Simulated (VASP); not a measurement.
# TbP (Fm-3m) in VASP: a series of runs

The runs below take TbP through single point, with PBE, PBEsol.

Everything below comes from runs of VASP 6.6.1. Logs are shortened: lines on timing, memory, paths and dates and some standing lists are left out, and cuts for length are marked.

## Step 1: The structure

It takes space group Fm-3m (No. 225, cubic). Conventional cell: a = 5.688 Å, b = 5.688 Å, c = 5.688 Å, α = 90.00°, β = 90.00°, γ = 90.00°. Tb (site symmetry m-3m) has 6 P at 2.84 Å as nearest neighbours. P (site symmetry m-3m) has 6 Tb at 2.84 Å as nearest neighbours.

## Step 2: Single point, PBE, collinear spin, ferromagnetic start

Input file INCAR:

```
  PREC = Accurate
  ENCUT = 400
  EDIFF = 1E-6
  ISMEAR = 1
  SIGMA = 0.2
  LREAL = Auto
  LASPH = T
  NELM = 100
  ALGO = Normal
  ISIF = 2
  LWAVE = F
  LCHARG = F
  ISPIN = 2
  MAGMOM = 6 0
  LORBIT = 11
  LMAXMIX = 6
  GGA = PE
  NBANDS = 23
  ADDGRID = F
```

Input file KPOINTS:

```
Automatic mesh
0
Gamma
  11 11 11
```

Input file POSCAR:

```
TbP
1.0
    0.0000000000      2.8440000000      2.8440000000
    2.8440000000      0.0000000000      2.8440000000
    2.8440000000      2.8440000000      0.0000000000
Tb P
1 1
Direct
    0.0000000000      0.0000000000      0.0000000000
    0.5000000000      0.5000000000      0.5000000000
```

Potentials or basis: VASP PAW PBE potentials, release 64 (Tb, P).

Command:

```console
$ cat potpaw_PBE.64/Tb/POTCAR potpaw_PBE.64/P/POTCAR > POTCAR
$ mpirun -np 1 vasp_std > vasp.out
```

OUTCAR:

```text
PREC = Accurate
   ENCUT = 400
   EDIFF = 1E-6
   ISMEAR = 1
   LREAL = Auto
   LASPH = T
   NELM = 100
   ISIF = 2
   ISPIN = 2
   LORBIT = 11
   GGA = PE

 Found     56 irreducible k-points:

 Following reciprocal coordinates:
            Coordinates               Weight
  0.000000  0.000000  0.000000      1.000000
  0.090909  0.000000  0.000000      8.000000
  0.181818  0.000000  0.000000      8.000000
  0.272727  0.000000  0.000000      8.000000
  0.363636  0.000000  0.000000      8.000000
  0.454545  0.000000  0.000000      8.000000
   k-points           NKPTS =     56   k-points in BZ     NKDIM =     56   number of bands    NBANDS=     23
   number of dos      NEDOS =    301   number of ions     NIONS =      2
   total plane-waves  NPLWV =  21952
   dimension x,y,z NGX =    28 NGY =   28 NGZ =   28
   dimension x,y,z NGXF=    56 NGYF=   56 NGZF=   56
   ions per type =               1   1
   NGX,Y,Z   is equivalent  to a cutoff of  11.57, 11.57, 11.57 a.u.
   NGXF,Y,Z  is equivalent  to a cutoff of  23.15, 23.15, 23.15 a.u.
 SYSTEM =  unknown system
   PREC   = accura    normal or accurate (medium, high low for compatibility)
   ISTART =      0    job   : 0-new  1-cont  2-samecut
   ICHARG =      2    charge: 1-file 2-atom 10-const
   ISPIN  =      2    spin polarized calculation?
   LNONCOLLINEAR =      F non collinear calculations
   LSORBIT =      F    spin-orbit coupling
   LASPH  =      T    aspherical Exc in radial PAW
   ENCUT  =  400.0 eV  29.40 Ry    5.42 a.u.   6.56  6.56  6.56*2*pi/ulx,y,z
   NELM   =    100;   NELMIN=  2; NELMDL= -5     # of ELM steps
   EDIFF  = 0.1E-05   stopping-criterion for ELM
   LREAL  =      T    real-space projection
   EDIFFG = 0.1E-04   stopping-criterion for IOM
   NSW    =      0    number of steps for IOM
   IBRION =     -1    ionic relax: 0-MD 1-quasi-New 2-CG
   NFREE  =      0    steps in history (QN), initial steepest desc. (CG)
   ISIF   =      2    stress and relaxation
   ISYM   =      2    0-nonsym 1-usesym 2-fastsym
   POTIM  = 0.5000    time-step for ionic-motion
   TEBEG  =    0.0;   TEEND  =   0.0 temperature during run
   PSTRESS=    0.0 pullay stress
   NELECT =      24.0000    total number of electrons
   NUPDOWN=      -1.0000    fix difference up-down
   EMIN   =  10.00;   EMAX   =-10.00  energy-range for DOS
   EFERMI =   0.00;   METHOD = LEGACY
   ISMEAR =     1;   SIGMA  =   0.20  broadening in eV -4-tet -1-fermi 0-gaus
   EFERMI_NEDOS =   21; number of points for ismear=-14 and -15
   IALGO  =     38    algorithm
   IMIX   =      4    mixing-type and parameters
     AMIX     =   0.40;   BMIX     =  1.00
     AMIX_MAG =   1.60;   BMIX_MAG =  1.00
  volume/ion in A,a.u.               =      23.00       155.23
  Fermi-wavevector in a.u.,A,eV,Ry     =   1.317869  2.490412 23.630317  1.736779
  Thomas-Fermi vector in A             =   2.447880
   LORBIT       =     11    0 simple, 1 ext, 2 COOP (PROOUT), +10 PAW based schemes
   GGA     = PE    functional components
   LHFCALC =     F    Hartree Fock is set to
   AEXX    =    0.0000 exact exchange contribution
   IVDW    =     0    specifies the selected vdW correction
   LEPSILON=     F    determine dielectric tensor
   LRPA    =     F    only Hartree local field effects (RPA)
 spin polarized calculation
 Methfessel and Paxton  Order N= 1 SIGMA  =   0.20
  energy-cutoff  :      400.00
  volume of cell :       46.01
 maximum number of plane-waves:       869
   NGX = 13   NGY = 13   NGZ = 13

 number of electron      23.9999992 magnetization       5.9811259

 Free energy of the ion-electron system (eV)
  ---------------------------------------------------
  ext. energy  EPLUGINS =         0.00000000
  ---------------------------------------------------
  free energy    TOTEN  =       -18.00032900 eV

  energy without entropy =      -17.95181735  energy(sigma->0) =      -17.98415845

 E-fermi :   4.1414     XC(G=0): -10.4652

 val. band max:        4.1411106242   @ k =  -0.3636   0.4545   0.1818
 cond. band min:       4.1417235601   @ k =   0.4545   0.1818   0.0000
 fundamental gap:      0.0006129359
 Fermi energy:         4.1414490487

 spin component 1

 k-point     1 :       0.0000    0.0000    0.0000
  band No.  band energies     occupation
      1     -41.7545      1.00000
      2     -18.1853      1.00000
      3     -18.1853      1.00000
      4     -18.1853      1.00000
      5      -6.2808      1.00000
      6      -0.3116      1.00000
[... 15 lines left out ...]
     22      12.6192      0.00000
     23      18.3246      0.00000

 k-point     2 :       0.0909    0.0000    0.0000
  band No.  band energies     occupation
      1     -41.7535      1.00000
      2     -18.2088      1.00000
      3     -18.1875      1.00000
      4     -18.1875      1.00000
      5      -6.1729      1.00000
      6      -0.3151      1.00000
[... 15 lines left out ...]
     22      12.9723      0.00000
     23      17.3932      0.00000

 k-point     3 :       0.1818    0.0000    0.0000
  band No.  band energies     occupation
      1     -41.7507      1.00000
      2     -18.2706      1.00000
      3     -18.1933      1.00000
      4     -18.1933      1.00000
      5      -5.8685      1.00000
      6      -0.3230      1.00000
[... 15 lines left out ...]
     22      13.7765      0.00000
     23      16.0142      0.00000

 k-point     4 :       0.2727    0.0000    0.0000
  band No.  band energies     occupation
      1     -41.7472      1.00000
      2     -18.3503      1.00000
      3     -18.2011      1.00000
      4     -18.2011      1.00000
      5      -5.4266      1.00000
      6      -0.3307      1.00000
[... 15 lines left out ...]
     22      13.8373      0.00000
     23      14.9861      0.00000

 k-point     5 :       0.3636    0.0000    0.0000
  band No.  band energies     occupation
      1     -41.7439      1.00000
      2     -18.4217      1.00000
      3     -18.2083      1.00000
      4     -18.2083      1.00000
      5      -4.9531      1.00000
      6      -0.3262      1.00000
[... 15 lines left out ...]
     22      13.5361      0.00000
     23      13.5361      0.00000

 k-point     6 :       0.4545    0.0000    0.0000
  band No.  band energies     occupation
      1     -41.7420      1.00000
      2     -18.4635      1.00000
      3     -18.2125      1.00000
      4     -18.2125      1.00000
      5      -4.6210      1.00000
      6      -0.2725      1.00000
[... 15 lines left out ...]
     22      12.8618      0.00000
     23      12.8618      0.00000

 [... further k-points ...]

 spin component 2

 k-point     1 :       0.0000    0.0000    0.0000
  band No.  band energies     occupation
      1     -39.1407      1.00000
      2     -16.3113      1.00000
      3     -16.3113      1.00000
      4     -16.3113      1.00000
      5      -6.2004      1.00000
      6       3.6036      1.00048
[... 15 lines left out ...]
     22      12.9432      0.00000
     23      18.9166      0.00000

 k-point     2 :       0.0909    0.0000    0.0000
  band No.  band energies     occupation
      1     -39.1394      1.00000
      2     -16.3429      1.00000
      3     -16.3140      1.00000
      4     -16.3140      1.00000
      5      -6.0864      1.00000
      6       3.3092      1.00000
[... 15 lines left out ...]
     22      13.3101      0.00000
     23      17.9631      0.00000

 k-point     3 :       0.1818    0.0000    0.0000
  band No.  band energies     occupation
      1     -39.1358      1.00000
      2     -16.4259      1.00000
      3     -16.3209      1.00000
      4     -16.3209      1.00000
      5      -5.7667      1.00000
      6       2.4790      1.00000
[... 15 lines left out ...]
     22      14.2137      0.00000
     23      16.4775      0.00000

 k-point     4 :       0.2727    0.0000    0.0000
  band No.  band energies     occupation
      1     -39.1311      1.00000
      2     -16.5316      1.00000
      3     -16.3305      1.00000
      4     -16.3305      1.00000
      5      -5.3068      1.00000
      6       1.4712      1.00000
[... 15 lines left out ...]
     22      14.4002      0.00000
     23      15.5074      0.00000

 k-point     5 :       0.3636    0.0000    0.0000
  band No.  band energies     occupation
      1     -39.1268      1.00000
      2     -16.6254      1.00000
      3     -16.3392      1.00000
      4     -16.3392      1.00000
      5      -4.8184      1.00000
      6       0.5923      1.00000
[... 15 lines left out ...]
     22      14.0396      0.00000
     23      14.0396      0.00000

 k-point     6 :       0.4545    0.0000    0.0000
  band No.  band energies     occupation
      1     -39.1242      1.00000
      2     -16.6799      1.00000
      3     -16.3444      1.00000
      4     -16.3444      1.00000
      5      -4.4772      1.00000
      6       0.0564      1.00000
[... 15 lines left out ...]
     22      13.5567      0.00000
     23      13.5567      0.00000

 [... further k-points ...]

------------------------ aborting loop because EDIFF is reached ----------------------------------------

  FORCE on cell =-STRESS in cart. coord.  units (eV):
  Direction    XX          YY          ZZ          XY          YZ          ZX
  --------------------------------------------------------------------------------------
  -------------------------------------------------------------------------------------
  Total       -0.2545745     -0.2545745     -0.2545745      0.0000000      0.0000000      0.0000000
  in kB       -8.8655706     -8.8655706     -8.8655706      0.0000000      0.0000000      0.0000000
  external PRESSURE =      -8.8655706 kB  Pullay stress =       0.0000000 kB

 VOLUME and BASIS-vectors are now :
 -----------------------------------------------------------------------------
  energy-cutoff  :      400.00
  volume of cell :       46.01
      direct lattice vectors                 reciprocal lattice vectors
     0.000000000  2.844000000  2.844000000    -0.175808720  0.175808720  0.175808720
     2.844000000  0.000000000  2.844000000     0.175808720 -0.175808720  0.175808720
     2.844000000  2.844000000  0.000000000     0.175808720  0.175808720 -0.175808720

 POSITION                                       TOTAL-FORCE (eV/Angst)
 -----------------------------------------------------------------------------------
      0.00000      0.00000      0.00000         0.000000     -0.000000      0.000000
      2.84400      2.84400      2.84400        -0.000000      0.000000     -0.000000
 -----------------------------------------------------------------------------------
    total drift:                               -0.000000      0.000000      0.000000

  FREE ENERGIE OF THE ION-ELECTRON SYSTEM (eV)
  ---------------------------------------------------
  free  energy   TOTEN  =       -18.0003289954 eV

  energy  without entropy=      -17.9518173502  energy(sigma->0) =      -17.98415845

 total charge

# of ion       s       p       d       f       tot
--------------------------------------------------
    1        2.034   5.651   0.520   8.021  16.226
    2        1.031   1.537   0.000   0.000   2.568
--------------------------------------------------
tot          3.065   7.188   0.520   8.021  18.794

 magnetization (x)

# of ion       s       p       d       f       tot
--------------------------------------------------
    1       -0.004  -0.056   0.057   5.813   5.810
    2       -0.004  -0.008   0.000   0.000  -0.013
--------------------------------------------------
tot         -0.009  -0.064   0.057   5.813   5.798
```

It took 7.7 min on 1 thread of Intel Xeon Platinum 8488C (Sapphire Rapids), shared host; peak memory 0.22 GiB.

The run converged, but some of its settings lie outside the range that counts as converged, so its numbers aren't taken as properties of the crystal.

Results:

```yaml
Free_energy: -18.0003 eV
Pressure: -0.9 GPa
Band_gap_on_the_k_mesh: none (metal or under the smearing width)
Net_moment: 5.98 μB per cell
Site_moments: Tb +5.81; P -0.01 μB
Valence_electrons_inside_the_program's_atomic_spheres: Tb 16.23; P 2.57
```

Caveat: the cutoff is under 1.25 times the usual one of these potentials, so pressure, stress and relaxed cells hold a basis-set (Pulay) error; the magnetic or orbital state may not be the lowest; spin-orbit coupling is left out, which moves the levels of the heavy elements; without U or exact exchange the f levels are misplaced, which can shift volumes.

## Step 3: Single point, PBE, collinear spin, ferromagnetic start

Input file INCAR:

```
ALGO = Normal
EDIFF = 1E-7
ENCUT = 520
GGA = PE
ISIF = 2
ISMEAR = -1
ISPIN = 2
LASPH = True
LCHARG = False
LMAXMIX = 6
LORBIT = 11
LREAL = False
LWAVE = False
MAGMOM = 7.5 0
NELM = 150
PREC = Accurate
SIGMA = 0.05
```

Input file KPOINTS:

```
k-points
0
Gamma
  8 8 8
```

POSCAR is that of step 2.

Potentials or basis: VASP PAW PBE potentials, release 64 (Tb, P).

Command:

```console
$ cat potpaw_PBE.64/Tb/POTCAR potpaw_PBE.64/P/POTCAR > POTCAR
$ mpirun -np 1 vasp_std > vasp.out
```

Wall time 4.4 min (1 thread of Intel Xeon Platinum 8259CL at 2.50GHz (Skylake/Cascade Lake), shared host); peak memory 0.23 GiB.

Results (log left out):

```
Free energy                                           : -17.9821 eV
Pressure                                              : -1.0 GPa
Band gap on the k mesh                                : none (metal or under the smearing width)
Net moment                                            : 6.01 μB per cell
Site moments                                          : Tb +5.83; P +0.00 μB
Valence electrons inside the program's atomic spheres : Tb 16.22; P 2.56
```

Levels at points of the mesh, in eV from the Fermi level:
Spin up:
| k point | band 11 | band 12 | band 13 | band 14 | band 15 | band 16 | band 17 | band 18 | band 19 | band 20 |
| --- | --- | --- | --- | --- | --- | --- | --- | --- | --- | --- |
| (0.00, 0.00, 0.00) | -4.37 | -4.37 | 0.55 | 0.55 | 0.55 | 1.39 | 1.39 | 1.39 | 2.14 | 2.14 |
| (0.50, 0.00, 0.00) | -4.38 | -4.37 | -4.36 | -2.17 | -2.17 | 4.18 | 4.26 | 4.26 | 4.53 | 7.58 |
| (0.50, 0.50, 0.00) | -4.42 | -4.35 | -2.47 | -0.59 | -0.50 | -0.50 | 3.33 | 4.30 | 5.19 | 5.19 |
Spin down:
| k point | band 4 | band 5 | band 6 | band 7 | band 8 | band 9 | band 10 | band 11 | band 12 | band 13 |
| --- | --- | --- | --- | --- | --- | --- | --- | --- | --- | --- |
| (0.00, 0.00, 0.00) | -20.55 | -10.37 | -0.71 | -0.71 | -0.71 | 0.01 | 0.17 | 0.17 | 0.17 | 1.42 |
| (0.50, 0.00, 0.00) | -20.59 | -8.60 | -4.20 | -1.98 | -1.98 | 0.02 | 0.04 | 0.04 | 0.15 | 0.15 |
| (0.50, 0.50, 0.00) | -20.67 | -9.39 | -2.22 | -0.98 | -0.98 | -0.28 | 0.07 | 0.12 | 0.13 | 0.13 |

Caveat: the magnetic or orbital state may not be the lowest; spin-orbit coupling is left out, which moves the levels of the heavy elements; without U or exact exchange the f levels are misplaced, which can shift volumes.

## Step 4: Single point, PBEsol, collinear spin, ferromagnetic start

Input file INCAR:

```
SYSTEM = TbP
PREC = Accurate
ENCUT = 520
EDIFF = 1E-6
ISMEAR = 0
SIGMA = 0.05
LREAL = .False.
LASPH = .True.
NELM = 150
ALGO = Normal
ISIF = 2
LWAVE = .False.
LCHARG = .True.
ISPIN = 2
MAGMOM = 6 0
LORBIT = 11
LMAXMIX = 6
GGA = PS
LELF = .True.
LVHAR = .True.
```

Input file KPOINTS:

```
Automatic mesh
0
Gamma
  8 8 8
  0 0 0
```

POSCAR: that of step 3 with these lines changed.

```diff
@@ -7,4 +7,4 @@
 1 1
-Direct
+Cartesian
     0.0000000000      0.0000000000      0.0000000000
-    0.5000000000      0.5000000000      0.5000000000
+    2.8440000000      2.8440000000      2.8440000000
```

Command:

```console
$ cat potpaw_PBE.64/Tb/POTCAR potpaw_PBE.64/P/POTCAR > POTCAR
$ mpirun -np 1 vasp_std > vasp.out
```

Run time: 4.9 min. Hardware: 1 thread of Intel Xeon Platinum 8375C at 2.90GHz (Ice Lake), shared host; peak memory 0.22 GiB.

Results (log left out):

- Free energy: -18.7202 eV
- Pressure: -4.9 GPa
- Band gap on the k mesh: none (metal or under the smearing width)
- Net moment: 6.01 μB per cell
- Site moments: Tb +5.84; P +0.01 μB
- Valence electrons inside the program's atomic spheres: Tb 16.20; P 2.54

Levels at points of the mesh, in eV from the Fermi level:
Spin up:
| k point | band 11 | band 12 | band 13 | band 14 | band 15 | band 16 | band 17 | band 18 | band 19 |
| --- | --- | --- | --- | --- | --- | --- | --- | --- | --- |
| (0.00, 0.00, 0.00) | -4.35 | -4.35 | 0.61 | 0.61 | 0.61 | 1.39 | 1.39 | 1.39 | 2.14 |
| (0.50, 0.00, 0.00) | -4.37 | -4.35 | -4.34 | -2.13 | -2.13 | 4.17 | 4.26 | 4.26 | 4.53 |
| (0.50, 0.50, 0.00) | -4.40 | -4.33 | -2.44 | -0.61 | -0.45 | -0.45 | 3.34 | 4.27 | 5.19 |
Spin down:
| k point | band 5 | band 6 | band 7 | band 8 | band 9 | band 10 | band 11 | band 12 | band 13 | band 14 |
| --- | --- | --- | --- | --- | --- | --- | --- | --- | --- | --- |
| (0.00, 0.00, 0.00) | -10.32 | -0.70 | -0.69 | -0.69 | 0.00 | 0.13 | 0.13 | 0.13 | 1.45 | 1.45 |
| (0.50, 0.00, 0.00) | -8.52 | -4.20 | -1.94 | -1.94 | 0.00 | 0.00 | 0.00 | 0.12 | 0.12 | 0.14 |
| (0.50, 0.50, 0.00) | -9.33 | -2.19 | -0.95 | -0.95 | -0.32 | 0.03 | 0.09 | 0.09 | 0.10 | 0.14 |

Caveat: the magnetic or orbital state may not be the lowest; the PAW data sets were made with another functional, which shifts forces and pressure a little; spin-orbit coupling is left out, which moves the levels of the heavy elements; without U or exact exchange the f levels are misplaced, which can shift volumes. The state reached can hang on the start; a lower one may exist.

## Step 5: The reference run

An earlier run on the cell as given: functional PBE; potentials or basis VASP PAW PBE potentials, release 64 (Tb, P); cutoff 520 eV; k mesh 8 × 8 × 8; occupations fermi-dirac, width 0.05 eV; collinear spin, ferromagnetic start; starting moments [6.0, 0.0] μB.

- Pressure: 0.2 GPa
- Band gap on the k mesh: none (metal or under the smearing width)
- Net moment: 6.01 μB per cell
- Site moments: Tb +5.81; P -0.01 μB
- Valence electrons inside the program's atomic spheres: Tb 16.24; P 2.57
